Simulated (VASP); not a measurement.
# BaAs2Pd2: how cutoff and mesh change the relaxed cell, part 2 of 2

Aim: test the relaxed volume of BaAs2Pd2 against cutoff and mesh. The starting structure is a computed structure from the Materials Project. The first relaxation on each setting starts from this cell expanded by 3 % in volume.

VASP 6.6.1.

Results so far: reference 20.76 Å³ an atom; a cutoff of 250 eV 20.51 Å³ an atom; a 5×5×5 mesh 20.71 Å³ an atom.

## 5. Relaxation with a cutoff of 600 eV

Level of this step: PBEsol; plane waves and PAW (Ba_sv, Pd, As) (VASP).

Against step 2 the input has ENCUT = 600. This run starts from the cell of an earlier relaxation, which isn't shown; the restart sets up the plane waves anew.

Input file INCAR:

```
SYSTEM = BaAs2Pd2
PREC = Accurate
ENCUT = 600
EDIFF = 1E-06
NELM = 100
ISMEAR = 1
SIGMA = 0.15
LREAL = .FALSE.
ALGO = Normal
GGA = PS
NBANDS = 26
LASPH = .TRUE.
LORBIT = 11
LWAVE = .FALSE.
LCHARG = .FALSE.
KPAR = 8
IBRION = 2
NSW = 50
ISIF = 3
EDIFFG = -0.006
```

Input file POSCAR:

```
BaAs2Pd2
1.0
   -2.2262054686      2.2262054686      5.2339939170
    2.2262054686     -2.2262054686      5.2339939170
    2.2262054686      2.2262054686     -5.2339939170
Ba Pd As
1 2 2
Direct
    0.0000000000      0.0000000000      0.0000000000
    0.7500000000      0.2500000000      0.5000000000
    0.2500000000      0.7500000000      0.5000000000
    0.3690345205      0.3690345205      0.0000000000
    0.6309654795      0.6309654795      0.0000000000
```

Input file KPOINTS:

```
Automatic mesh
0
Gamma
10 10 10
0 0 0
```

PAW data sets: Ba_sv, Pd and As (PBE family, release 64).

On the command line:

```bash
$ mpirun -np 8 vasp_std
```

The log of the run:

```text
[... set-up lines as in an earlier step ...]
 entering main loop
       N       E                     dE             d eps       ncg     rms          rms(c)
DAV:   1     0.253472964346E+03    0.25347E+03   -0.20464E+04  5304   0.158E+03
DAV:   2    -0.129201708706E+02   -0.26639E+03   -0.25846E+03  6052   0.292E+02
DAV:   3    -0.286228627187E+02   -0.15703E+02   -0.15438E+02  7058   0.660E+01
DAV:   4    -0.289290891098E+02   -0.30623E+00   -0.30552E+00  7084   0.888E+00
[...]
DAV:  11    -0.281340444539E+02   -0.15534E-04   -0.13795E-04  6484   0.652E-02    0.301E-02
DAV:  12    -0.281340338707E+02    0.10583E-04   -0.60001E-05  6142   0.600E-02    0.470E-03
DAV:  13    -0.281340348095E+02   -0.93886E-06   -0.49088E-06  6064   0.156E-02
   1 F= -.28134035E+02 E0= -.28134595E+02  d E =-.281340E+02
[...]
reached required accuracy - stopping structural energy minimisation
```

The job ended after 91 s (8 MPI ranks of Intel Xeon Platinum 8259CL at 2.50GHz (Skylake/Cascade Lake), shared host; peak memory 5 GiB).

Parts of OUTCAR (step 5):

```text
  Total       -0.0011715     -0.0011715     -0.0023257      0.0000000     -0.0000000     -0.0000000
  in kB       -0.0180896     -0.0180896     -0.0359120      0.0000000     -0.0000000     -0.0000000
  external PRESSURE =      -0.0240304 kB  Pullay stress =       0.0000000 kB

 POSITION                                       TOTAL-FORCE (eV/Angst)
 -----------------------------------------------------------------------------------
      0.00000      0.00000      0.00000         0.000000      0.000000      0.000000
      0.00000      2.22621      2.61700         0.000000      0.000000     -0.000000
      2.22621      0.00000      2.61700         0.000000      0.000000     -0.000000
      0.00000      0.00000      3.86305        -0.000000     -0.000000     -0.000461
      0.00000      0.00000      6.60494         0.000000      0.000000      0.000461
 -----------------------------------------------------------------------------------
    total drift:                               -0.000000     -0.000000     -0.000000

  FREE ENERGIE OF THE ION-ELECTRON SYSTEM (eV)
  ---------------------------------------------------
  free  energy   TOTEN  =       -28.1340348095 eV

  energy  without entropy=      -28.1357143168  energy(sigma->0) =      -28.13459465

[... 2 parts as in an earlier step ...]

[... 2 further parts left out ...]
[key lines of the parts left out:]
E-fermi :   6.2090
```

With a cutoff of 600 eV the cell ends at 20.752 Å³ an atom, -0.02 % from the reference.

## 6. Relaxation with a 14×14×14 mesh

Against step 2 the input has a 14×14×14 mesh. This run starts from the cell of an earlier relaxation, which isn't shown; the restart sets up the plane waves anew.

INCAR, as its differences from that of step 5:

```diff
@@ -2,3 +2,3 @@
 PREC = Accurate
-ENCUT = 600
+ENCUT = 450
 EDIFF = 1E-06
```

Input file POSCAR:

```
BaAs2Pd2
1.0
   -2.2253911416      2.2253911416      5.2343797806
    2.2253911416     -2.2253911416      5.2343797806
    2.2253911416      2.2253911416     -5.2343797806
Ba Pd As
1 2 2
Direct
    0.0000000000      0.0000000000      0.0000000000
    0.7500000000      0.2500000000      0.5000000000
    0.2500000000      0.7500000000      0.5000000000
    0.3693365674      0.3693365674      0.0000000000
    0.6306634326      0.6306634326      0.0000000000
```

Input file KPOINTS:

```
Automatic mesh
0
Gamma
14 14 14
0 0 0
```

On the command line:

```bash
$ mpirun -np 8 vasp_std
```

The log of the run:

```text
[... set-up lines as in an earlier step ...]
 entering main loop
       N       E                     dE             d eps       ncg     rms          rms(c)
DAV:   1     0.212302948875E+03    0.21230E+03   -0.17280E+04 12688   0.125E+03
DAV:   2    -0.167540089693E+02   -0.22906E+03   -0.22246E+03 14692   0.261E+02
DAV:   3    -0.287015353526E+02   -0.11948E+02   -0.11791E+02 16626   0.570E+01
DAV:   4    -0.289287864974E+02   -0.22725E+00   -0.22680E+00 17224   0.756E+00
[...]
DAV:  11    -0.281320444311E+02   -0.11286E-04   -0.14131E-04 15444   0.622E-02    0.276E-02
DAV:  12    -0.281320359080E+02    0.85231E-05   -0.49370E-05 15006   0.535E-02    0.427E-03
DAV:  13    -0.281320366571E+02   -0.74909E-06   -0.39528E-06 14310   0.147E-02
   1 F= -.28132037E+02 E0= -.28132222E+02  d E =-.281320E+02
[...]
reached required accuracy - stopping structural energy minimisation
```

Run time: 2.3 min. Hardware: 8 MPI ranks; peak memory 5.7 GiB.

From OUTCAR (step 6):

```text
  Total        0.0123205      0.0123205     -0.0176377      0.0000000      0.0000000     -0.0000000
  in kB        0.1903710      0.1903710     -0.2725307      0.0000000      0.0000000     -0.0000000
  external PRESSURE =       0.0360704 kB  Pullay stress =       0.0000000 kB

 POSITION                                       TOTAL-FORCE (eV/Angst)
 -----------------------------------------------------------------------------------
      0.00000      0.00000      0.00000        -0.000000     -0.000000     -0.000000
     -0.00000      2.22539      2.61719        -0.000000     -0.000000     -0.000000
      2.22539     -0.00000      2.61719        -0.000000     -0.000000      0.000000
      0.00000      0.00000      3.86650         0.000000      0.000000     -0.003059
      0.00000      0.00000      6.60226         0.000000      0.000000      0.003059
 -----------------------------------------------------------------------------------
    total drift:                               -0.000000     -0.000000      0.000000

  FREE ENERGIE OF THE ION-ELECTRON SYSTEM (eV)
  ---------------------------------------------------
  free  energy   TOTEN  =       -28.1320366571 eV

  energy  without entropy=      -28.1325929594  energy(sigma->0) =      -28.13222209

[... 1 part as in an earlier step ...]

[... 3 further parts left out ...]
[key lines of the parts left out:]
E-fermi :   6.2240
```

With a 14×14×14 mesh the cell ends at 20.738 Å³ an atom, -0.09 % from the reference.

## 7. The runs compared

```tsv
run	volume (Å³/atom)	change (%)	pressure left (GPa)	core minutes
reference	20.756	-	0.0	74.4
a cutoff of 250 eV	20.507	-1.2	0.0	28.3
a 5×5×5 mesh	20.714	-0.2	0.0	27.5
a cutoff of 600 eV	20.752	-0.02	0.0	92.0
a 14×14×14 mesh	20.738	-0.09	0.0	164.0
```

Core minutes are wall time times ranks, summed over the relaxations behind a row (those for a bulk modulus apart), on shared hosts.

## 8. Outcome

```yaml
volume_of_the_reference: 20.76 Å³/atom
volume_against_the_reference_a_cutoff_of_250_ev: -1.20 %
volume_against_the_reference_a_5x5x5_mesh: -0.20 %
volume_against_the_reference_a_cutoff_of_600_ev: -0.02 %
volume_against_the_reference_a_14x14x14_mesh: -0.09 %
```

The volume moves most with a cutoff of 250 eV: -1.20 % against the reference (450 eV, 10×10×10 mesh). On finer settings it changes by -0.02 % with a cutoff of 600 eV and -0.09 % with a 14×14×14 mesh. The axes move most with a 5×5×5 mesh: a by +0.5 % and c by -1.2 %, which partly cancels in the volume. A cell that shrinks at the lower cutoff is the usual mark of Pulay stress, the error that a plane-wave basis makes when it is kept while the volume changes. Further runs on this material are not shown.

[Lines on the potential files, build, host, timing and source positions are cut from VASP's logs without a mark.]

[Logs are printed without paths, hosts, clocks, repeated set-up lines and the standing remarks that a program may print on its own settings, such as how far it seeks lower states.]

[Hosts, paths, dates, database ids (printed as entryN), source tags and the programs' standing remarks are cut or masked in the printed files.]
